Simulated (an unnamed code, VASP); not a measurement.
# Ca4Mg4Si37B6O91 (glassy 77SiO2-6B2O3-8CaO-8MgO (mol %)) in two plane-wave programs

One calculation is typed for both programs; each brings its own data sets. How far apart do they land? Of the first pair: The structure shown is the start of the unnamed-code relaxation below; VASP solves that cell, so the two are compared at the walk's first step.

Calculated with the unnamed code; plane waves, with VASP 6.6.1 beside it; PBE.

### 1. Starting point

The cell holds 142 atoms: 37 Si, 6 B, 4 Ca, 4 Mg and 91 O. Its edges and angles: a = 12.573 Å, b = 12.211 Å, c = 12.793 Å, α = 90.8°, β = 90.8°, γ = 92.2°. As first built, before any earlier steps moved the atoms or strained the cell (in the runner's words): 142 atoms (37 Si, 6 B, 4 Ca, 4 Mg, 91 O) placed at random at 2.31 g/cm^3, melted at 3000 K for 20 ps at fixed volume with the Buckingham and Coulomb pair potential of Guillot and Sator (Geochim. Cosmochim. Acta 71, 1249 (2007)) with the boron terms of Wang et al. (J. Non-Cryst. Solids 498, 294 (2018)). Quenched from 3000 K to 300 K at 1000 K/ps and fixed volume, held 10 ps at zero pressure.

### 2. The unnamed code: relaxation, PBE

The unnamed code runs on its default PAW (the set named soft_2) files.

The two programs are compared at the cell with which this relaxation starts, whose forces are those of its first step.

File input.yaml:

```yaml
crystal:
  lattice:
    - [12.57068, -0.24075, -0.08551]
    - [-0.24075, 12.2087, -0.08937]
    - [-0.08551, -0.08937, 12.79271]
  atoms:
    - { symbol: Si, position: [0.32344, 0.1654, 0.42559] }
    - { symbol: Si, position: [0.22855, 0.33265, 0.58875] }
    - { symbol: Si, position: [0.9419, 0.48293, 0.36119] }
    - { symbol: Si, position: [0.00978, 0.37859, 0.05809] }
    - { symbol: Si, position: [0.66062, 0.26625, 0.18936] }
    - { symbol: Si, position: [0.76415, 0.61302, 0.04091] }
    - { symbol: Si, position: [0.06098, 0.0963, 0.84676] }
    - { symbol: Si, position: [0.3268, 0.27931, 0.00054] }
    - { symbol: Si, position: [0.26252, 0.9874, 0.58667] }
    - { symbol: Si, position: [0.25519, 0.00626, 0.26065] }
    - { symbol: Si, position: [0.67515, 0.79444, 0.18252] }
    - { symbol: Si, position: [0.70886, 0.78879, 0.60116] }
    - { symbol: Si, position: [0.1259, 0.33463, 0.84894] }
    - { symbol: Si, position: [0.51456, 0.44996, 0.92269] }
    - { symbol: Si, position: [0.48888, 0.9073, 0.29325] }
    - { symbol: Si, position: [0.35981, 0.87919, 0.77705] }
    - { symbol: Si, position: [0.9615, 0.76576, 0.01383] }
    - { symbol: Si, position: [0.1392, 0.64421, 0.34037] }
    - { symbol: Si, position: [0.78731, 0.36877, 0.66928] }
    - { symbol: Si, position: [0.53929, 0.27363, 0.39737] }
    - { symbol: Si, position: [0.61031, 0.18202, 0.61193] }
    - { symbol: Si, position: [0.45959, 0.67642, 0.87461] }
    - { symbol: Si, position: [0.91487, 0.02008, 0.44475] }
    - { symbol: Si, position: [0.81119, 0.95901, 0.05535] }
    - { symbol: Si, position: [0.75216, 0.55219, 0.49285] }
    - { symbol: Si, position: [0.23468, 0.43985, 0.15336] }
    - { symbol: Si, position: [0.33211, 0.66499, 0.08558] }
    - { symbol: Si, position: [0.99857, 0.70227, 0.77811] }
    - { symbol: Si, position: [0.10988, 0.87224, 0.41521] }
    - { symbol: Si, position: [0.55046, 0.5151, 0.33965] }
[... 106 atom lines left out ...]
    - { symbol: O, position: [0.82416, 0.85439, 0.61214] }
    - { symbol: O, position: [0.01348, 0.48308, 0.5997] }
    - { symbol: O, position: [0.17655, 0.08056, 0.89407] }
    - { symbol: O, position: [0.33347, 0.89909, 0.64854] }
    - { symbol: O, position: [0.78344, 0.31769, 0.17914] }
    - { symbol: O, position: [0.23719, 0.12106, 0.33407] }
kpoints:
  mp_grid: { grid: [1, 1, 1] }
hamiltonian:
  xc: pbe
scf:
  occupations: { method: fixed }
output:
  forces: true
  eigenvalues: true
  stress: true
relax:
  f_tol: 0.05
  max_steps: 70
```

Launch:

```sh
$ dft run input.yaml --threads 4 --pin off --max-ram 8192MiB --backend cpu --events-out ev --progress --plain --runs-dir out
```

Numbers of over 12 decimals in the logs are rounded to 6 here.

Log:

```text
Warning: output.stress: scf.convergence.dr2_threshold = 1e-7 eV (the SCF's general default) is looser than the 1.08e-8 eV advised for a printed stress (1e-10 eV for each atom of the cell: 142, of which 108 are counted). What an SCF threshold leaves in a stress goes as its square root, and in the free energy as the threshold itself, and one threshold admits the most on a small cell: [figures from the program's tests c [...]
Engine: dft, x86_64-unknown-linux-gnu
Pseudopotentials: kind: paw
Pseudopotential: Si, paw, valence charge 4, recommended cutoff 420 eV (normal), Si.paw
Pseudopotential: B, paw, valence charge 3, recommended cutoff 420 eV (normal), B.paw
Pseudopotential: Ca, paw, valence charge 10, recommended cutoff 420 eV (normal), Ca.paw
Pseudopotential: Mg, paw, valence charge 10, recommended cutoff 420 eV (normal), Mg.paw
Pseudopotential: O, paw, valence charge 6, recommended cutoff 420 eV (normal), O.paw
Functional definition: PBE
  parameter kappa = 0.804
  parameter beta = 0.066725
  exchange = pbe_x(kappa = kappa, mu = beta*pi^2/3)
  correlation = pbe_c(beta = beta)
Crystal: 142 atoms, lattice volume = 1962.384 Å³
Basis set: ecut = 420 eV, 38361 PW (Γ), exchange–correlation on 180×180×180 points (8 copies of the dense FFT grid, shifted against one another)
Bands: 538, of which v1, the nominal top of the filled ones, is band 396 counted from 1 (395 counted from 0)
Symmetry: 1 space group operations
Space group: P1 (ITA 1), of the structure as read, at distance tolerance 1.3e-4 Å
k-points: 1
Non-local potential: Si, projectors of the file, l = 0: 2, l = 1: 2, l = 2: 2
Non-local potential: B, projectors of the file, l = 0: 2, l = 1: 2, l = 2: 1
Non-local potential: Ca, projectors of the file, l = 0: 3, l = 1: 2, l = 2: 2
Non-local potential: Mg, projectors of the file, l = 0: 3, l = 1: 2, l = 2: 1
Non-local potential: O, projectors of the file, l = 0: 2, l = 1: 2, l = 2: 1
PAW form: soft (Blöchl's): semilocal exchange-correlation on the pseudo side does not see the compensation charge
PAW one-centre angular grid: Si, 110 points (default); XC on 64 Gauss nodes
PAW one-centre angular grid: B, 110 points (default); XC on 64 Gauss nodes
PAW one-centre angular grid: Ca, 110 points (default); XC on 64 Gauss nodes
PAW one-centre angular grid: Mg, 110 points (default); XC on 64 Gauss nodes
PAW one-centre angular grid: O, 110 points (default); XC on 64 Gauss nodes
Initial density: superposition of atomic densities (neutral atoms: chi_scale 0, normalization atom), corrected by the library's trained network
Initial wavefunctions: pseudopotential atomic-orbital guess
Functional: x = pbe(κ = 0.804, μ = 0.219515), c = pbe(β = 0.066725)
SCF iter   1: F=—  HF=-91209.355591 eV  |F-HF|=—  |Δ(HF+E_count)|=         —  Δρ=2.39e-3  dr2=2.33e-1  ethr=1.77e-3  ⟨swp⟩=5.0  Hψ=2075  notcnv=0  defer=140
preconditioner: auto → Resta (q_TF=auto, 2.345 Å⁻¹)  ε∞=3.1  [insulator: Δε(μ)=3.320 eV  Ē_g=15.903 eV  n_scr=442 (ndim 8)  ℏωp=23.0 eV  f_vac=0.183  ε∞_Penn≈3.1]
SCF iter   2: F=—  HF=-91209.325016 eV  |F-HF|=—  |Δ(HF+E_count)|=   3.06e-2  Δρ=1.21e-3  dr2=6.27e-2  ethr=2.94e-5  ⟨swp⟩=3.0  Hψ=1015  notcnv=0  defer=140
SCF iter   3: F=—  HF=-91209.315792 eV  |F-HF|=—  |Δ(HF+E_count)|=   9.22e-3  Δρ=6.88e-4  dr2=1.57e-2  ethr=7.92e-6  ⟨swp⟩=3.0  Hψ=685  notcnv=0  defer=140
SCF iter   4: F=—  HF=-91209.313669 eV  |F-HF|=—  |Δ(HF+E_count)|=   2.12e-3  Δρ=2.46e-4  dr2=1.61e-3  ethr=1.98e-6  ⟨swp⟩=2.0  Hψ=822  notcnv=0  defer=140
SCF iter   5: F=—  HF=-91209.313503 eV  |F-HF|=—  |Δ(HF+E_count)|=   1.66e-4  Δρ=1.51e-4  dr2=3.99e-4  ethr=2.04e-7  ⟨swp⟩=2.0  Hψ=1011  notcnv=0  defer=140
SCF iter   6: F=-91209.313462 eV  HF=-91209.313469 eV  |F-HF|=6.21e-6  |Δ(HF+E_count)|=   3.41e-5  Δρ=4.69e-5  dr2=4.12e-5  ethr=7.89e-9  ⟨swp⟩=17.0  Hψ=4724  notcnv=0
SCF 1 converged in 6 iterations: F = -91209.313462 eV  dr2 = 4.12e-5
[...]
- { symbol: Si, position: [0.732427, 0.951536, 0.833663] }
    - { symbol: Si, position: [0.891814, 0.171454, 0.011018] }
    - { symbol: B, position: [0.824440, 0.541994, 0.826862] }
    - { symbol: B, position: [0.544976, 0.061711, 0.786753] }
    - { symbol: B, position: [0.823694, 0.426578, 0.155628] }
    - { symbol: B, position: [0.656277, 0.753901, 0.806642] }
    - { symbol: B, position: [0.599601, 0.477379, 0.127206] }
    - { symbol: B, position: [0.140753, 0.741745, 0.132279] }
    - { symbol: Ca, position: [0.027037, 0.118212, 0.219525] }
    - { symbol: Ca, position: [0.253656, 0.977299, 1.002583] }
    - { symbol: Ca, position: [0.317540, 0.148103, 0.790400] }
    - { symbol: Ca, position: [0.851856, 0.765279, 0.393661] }
    - { symbol: Mg, position: [0.521978, 0.151339, 0.00972273] }
    - { symbol: Mg, position: [0.063029, 0.131186, 0.639016] }
    - { symbol: Mg, position: [0.339322, 0.434255, 0.391279] }
    - { symbol: Mg, position: [0.681630, 0.262468, 0.862062] }
    - { symbol: O, position: [0.559162, 0.519143, 0.032675] }
    - { symbol: O, position: [0.807788, 0.436137, 0.780141] }
    - { symbol: O, position: [0.440434, 1.000049, 0.804511] }
    - { symbol: O, position: [0.262509, 0.652317, 0.377993] }
    - { symbol: O, position: [0.803139, 0.234605, 0.952511] }
    - { symbol: O, position: [0.043777, 0.376103, 0.937898] }
    - { symbol: O, position: [0.016481, 0.727054, 0.904522] }
    - { symbol: O, position: [0.190036, 0.029633, 0.163702] }
    - { symbol: O, position: [0.867160, 0.567398, 0.432870] }
    - { symbol: O, position: [0.772150, 0.571353, 0.916341] }
    - { symbol: O, position: [0.062023, 0.536828, 0.358406] }
    - { symbol: O, position: [0.262237, 0.454311, 0.269593] }
    - { symbol: O, position: [0.286791, 0.288226, 0.684150] }
    - { symbol: O, position: [0.986453, 0.908753, 0.403786] }
    - { symbol: O, position: [0.022213, 0.018863, 0.746908] }
    - { symbol: O, position: [0.431889, 0.801477, 0.365687] }
    - { symbol: O, position: [0.097245, 0.638644, 0.720660] }
    - { symbol: O, position: [0.626048, 0.980960, 0.771112] }
    - { symbol: O, position: [0.337103, 0.062747, 0.510477] }
    - { symbol: O, position: [0.555257, 0.846500, 0.199973] }
    - { symbol: O, position: [0.582144, 0.363918, 0.141678] }
    - { symbol: O, position: [0.451676, 0.547156, 0.856000] }
    - { symbol: O, position: [0.749089, 0.904505, 0.149079] }
    - { symbol: O, position: [0.735273, 0.995916, 0.955322] }
[...]
- { symbol: O, position: [0.739912, 0.681023, 0.529206] }
    - { symbol: O, position: [0.892505, 0.309056, 0.620967] }
    - { symbol: O, position: [0.827089, 0.852965, 0.614654] }
    - { symbol: O, position: [0.012300, 0.485134, 0.598942] }
    - { symbol: O, position: [0.170104, 0.081766, 0.898232] }
    - { symbol: O, position: [0.331566, 0.899541, 0.652546] }
    - { symbol: O, position: [0.779863, 0.318083, 0.175797] }
    - { symbol: O, position: [0.243063, 0.119478, 0.339727] }
```

Elapsed: 3.2 min, on 4 threads of Intel Xeon Platinum 8488C (Sapphire Rapids), shared host; peak memory 3.2 GiB.

### 3. VASP: single point, PBE, start cell, pair 1

The same cell, functional and mesh now go to VASP, with its own data sets.

Lines of VASP's logs that name or quote its potential files are left out.

File INCAR:

```
SYSTEM = Ca4Mg4Si37B6O91
PREC = Accurate
ENCUT = 520
EDIFF = 1E-06
NELM = 120
ISMEAR = 0
SIGMA = 0.01
LREAL = Auto
ALGO = Normal
GGA = PE
NBANDS = 479
LORBIT = 11
LWAVE = .FALSE.
LCHARG = .FALSE.
ISIF = 2
LASPH = .TRUE.
GGA_COMPAT = .FALSE.
EFERMI = MIDGAP
```

File POSCAR:

```
Ca4Mg4Si37B6O91
1.0
   12.5706800000     -0.2407500000     -0.0855100000
   -0.2407500000     12.2087000000     -0.0893700000
   -0.0855100000     -0.0893700000     12.7927100000
Si B Ca Mg O
37 6 4 4 91
Direct
    0.3234361106      0.1653986212      0.4255891595
    0.2285500523      0.3326512867      0.5887472131
    0.9419021623      0.4829295923      0.3611901991
    0.0097776884      0.3785862355      0.0580932689
    0.6606238968      0.2662501337      0.1893566511
    0.7641498772      0.6130239141      0.0409083301
    0.0609823511      0.0962965919      0.8467573038
    0.3267993703      0.2793110813      0.0005398892
    0.2625221478      0.9873969263      0.5866694338
    0.2551886690      0.0062603462      0.2606469364
    0.6751479029      0.7944378769      0.1825204206
    0.7088563489      0.7887885798      0.6011633455
    0.1259004994      0.3346286264      0.8489422110
    0.5145566835      0.4499611242      0.9226905611
    0.4888762980      0.9072960190      0.2932520832
    0.3598063371      0.8791900931      0.7770472604
    0.9615024175      0.7657586728      0.0138324033
    0.1391967678      0.6442070519      0.3403716257
    0.7873090769      0.3687663744      0.6692780068
    0.5392910609      0.2736284361      0.3973723278
    0.6103128392      0.1820194684      0.6119309303
    0.4595881975      0.6764200846      0.8746114818
    0.9148720406      0.0200760541      0.4447474308
    0.8111903345      0.9590079752      0.0553496037
    0.7521616445      0.5521905508      0.4928483966
    0.2346816389      0.4398507046      0.1533589900
    0.3321073536      0.6649932697      0.0855822534
    0.9985703725      0.7022734286      0.7781111218
    0.1098824557      0.8722436812      0.4152090110
    0.5504597252      0.5150980384      0.3396468866
[... 106 atom lines left out ...]
    0.8241590053      0.8543926251      0.6121401099
    0.0134822752      0.4830769293      0.5997029132
    0.1765494281      0.0805579166      0.8940714049
    0.3334674729      0.8990918109      0.6485386317
    0.7834423386      0.3176934050      0.1791398706
    0.2371877475      0.1210578577      0.3340731452
```

File KPOINTS:

```
Automatic mesh
0
Gamma
1 1 1
0 0 0
```

Potentials, in the order of the species: Si, B, Ca_sv, Mg and O (PBE family, release 64).

Launch:

```sh
$ export OMP_NUM_THREADS=3
$ mpirun -np 1 vasp_gam
```

Log:

```text
[banner, memory and clock lines left out]
running    1 mpi-ranks, on    1 nodes
[...]
Offloading initialized ...    1 GPUs detected
[...]
LDA part: xc-table for (Slater+PW92), standard interpolation
 POSCAR, INCAR and KPOINTS ok, starting setup
[...]
entering main loop
       N       E                     dE             d eps       ncg     rms          rms(c)
DAV:   1     0.744874813313E+04    0.74487E+04   -0.44617E+05   982   0.156E+03
DAV:   2    -0.509465673413E+03   -0.79582E+04   -0.76885E+04  1189   0.391E+02
DAV:   3    -0.120600623309E+04   -0.69654E+03   -0.69172E+03  1148   0.125E+02
DAV:   4    -0.122433069799E+04   -0.18324E+02   -0.18241E+02  1204   0.209E+01
[...]
DAV:  17    -0.108213861646E+04   -0.13711E-04   -0.24307E-04  1164   0.302E-02    0.239E-02
DAV:  18    -0.108213861541E+04    0.10535E-05   -0.24070E-05  1132   0.849E-03    0.166E-02
DAV:  19    -0.108213861584E+04   -0.43315E-06   -0.90093E-06  1076   0.753E-03
   1 F= -.10821386E+04 E0= -.10821386E+04  d E =0.000000E+00
```

Parts of OUTCAR (step 3):

```text
  Total      -52.2482920    -52.2967485    -54.2214180     -0.7092328      1.1623789      0.2457290
  in kB      -42.6578309    -42.6973930    -44.2687788     -0.5790493      0.9490178      0.2006241
  external PRESSURE =     -43.2080009 kB  Pullay stress =       0.0000000 kB

 POSITION                                       TOTAL-FORCE (eV/Angst)
 -----------------------------------------------------------------------------------
      3.98960      1.90340      5.40200         0.096985     -0.152060     -0.107385
[...]
5.38750      6.44630     10.86860         0.255129      0.185661      0.273571
      9.26340     10.82110      1.83980        -0.040204     -0.102322     -0.320366
      8.87860     11.86340     12.11340         0.302028     -0.247851     -0.078227
      6.93720     11.82960      4.58010         0.026877     -0.260141      0.084980
     12.04740      0.89680     11.82140         0.125921      0.210426     -0.048557
     10.15440     11.87350      9.64670        -0.054855     -0.335391      0.006761
      5.41340      2.18930      4.65860        -0.079966      0.216655      0.346362
      4.96940      9.06090      9.90340        -0.001224      0.086800      0.302139
      2.77950      9.19120      0.94210        -0.107685     -0.305853      0.245133
     12.06980      9.67980      9.03890        -0.089320     -0.089357      0.129160
      9.08050      9.68890     10.61070        -0.434507      0.167027     -0.169141
      8.40030      8.49740      0.88040         0.225800     -0.056651      0.188927
[...]
-----------------------------------------------------------------------------------
    total drift:                               -0.007455     -0.022032      0.019608

  FREE ENERGIE OF THE ION-ELECTRON SYSTEM (eV)
  ---------------------------------------------------
  free  energy   TOTEN  =     -1082.1386158429 eV

  energy  without entropy=    -1082.1386158429  energy(sigma->0) =    -1082.13861584

[... 3 further parts left out ...]
[key lines of the parts left out:]
E-fermi :   3.4250
```

The run ends at a pressure of -4.32 GPa, with forces up to 0.53 eV/Å.

### 4. Side by side

Known differences besides the potentials themselves: fixed occupations in the unnamed code, narrow Gaussian smearing in VASP; the data sets hold 792 valence electrons in the unnamed code (on its default PAW (the set named soft_2) files) and 760 in VASP; the cutoff is 420 eV in the unnamed code and 520 eV in VASP (PREC = Accurate, projectors in real space). Total energies have different zeros and are not compared.

Forces on 9 of the 142 atoms, those with the largest forces and the largest differences (eV/Å; atoms numbered as in POSCAR):

```
atom        unnamed x, y, z           VASP x, y, z
Si16   -0.189, 0.003, 0.151  -0.121, -0.008, 0.075
 O56   0.354, -0.287, 0.229   0.258, -0.236, 0.163
 O59   0.319, -0.106, 0.441   0.272, -0.094, 0.380
 O64  -0.379, 0.113, -0.483  -0.324, 0.096, -0.403
 O83  -0.481, 0.158, -0.182  -0.435, 0.167, -0.169
O103    0.033, 0.515, 0.116   -0.004, 0.444, 0.072
O106   0.521, 0.121, -0.250   0.438, 0.093, -0.225
O129   -0.344, 0.110, 0.366   -0.267, 0.051, 0.314
O133  -0.155, -0.522, 0.211  -0.131, -0.443, 0.189
```

The forces differ by 26 meV/Å r.m.s., which is 16.4 % of the r.m.s. force of 0.158 eV/Å (both taken over all components).

### 5. The unnamed code: relaxation, PBE

This run makes the geometry at which the two programs are then compared.

The structure compared here is the end of the unnamed-code relaxation.

This is the run of step 2 again, met here at its other cell.

[end of part 1 of 2]

[Lines on the potential files, build, host, timing and source positions are cut from VASP's logs without a mark.]

[Logs are printed without paths, hosts, clocks, repeated set-up lines and the standing remarks that a program may print on its own settings, such as how far it seeks lower states.]

[Hosts, paths, dates, database ids (printed as entryN), source tags and the programs' standing remarks are cut or masked in the printed files.]

[VASP runs that did not converge can be left out without a line of their own.]
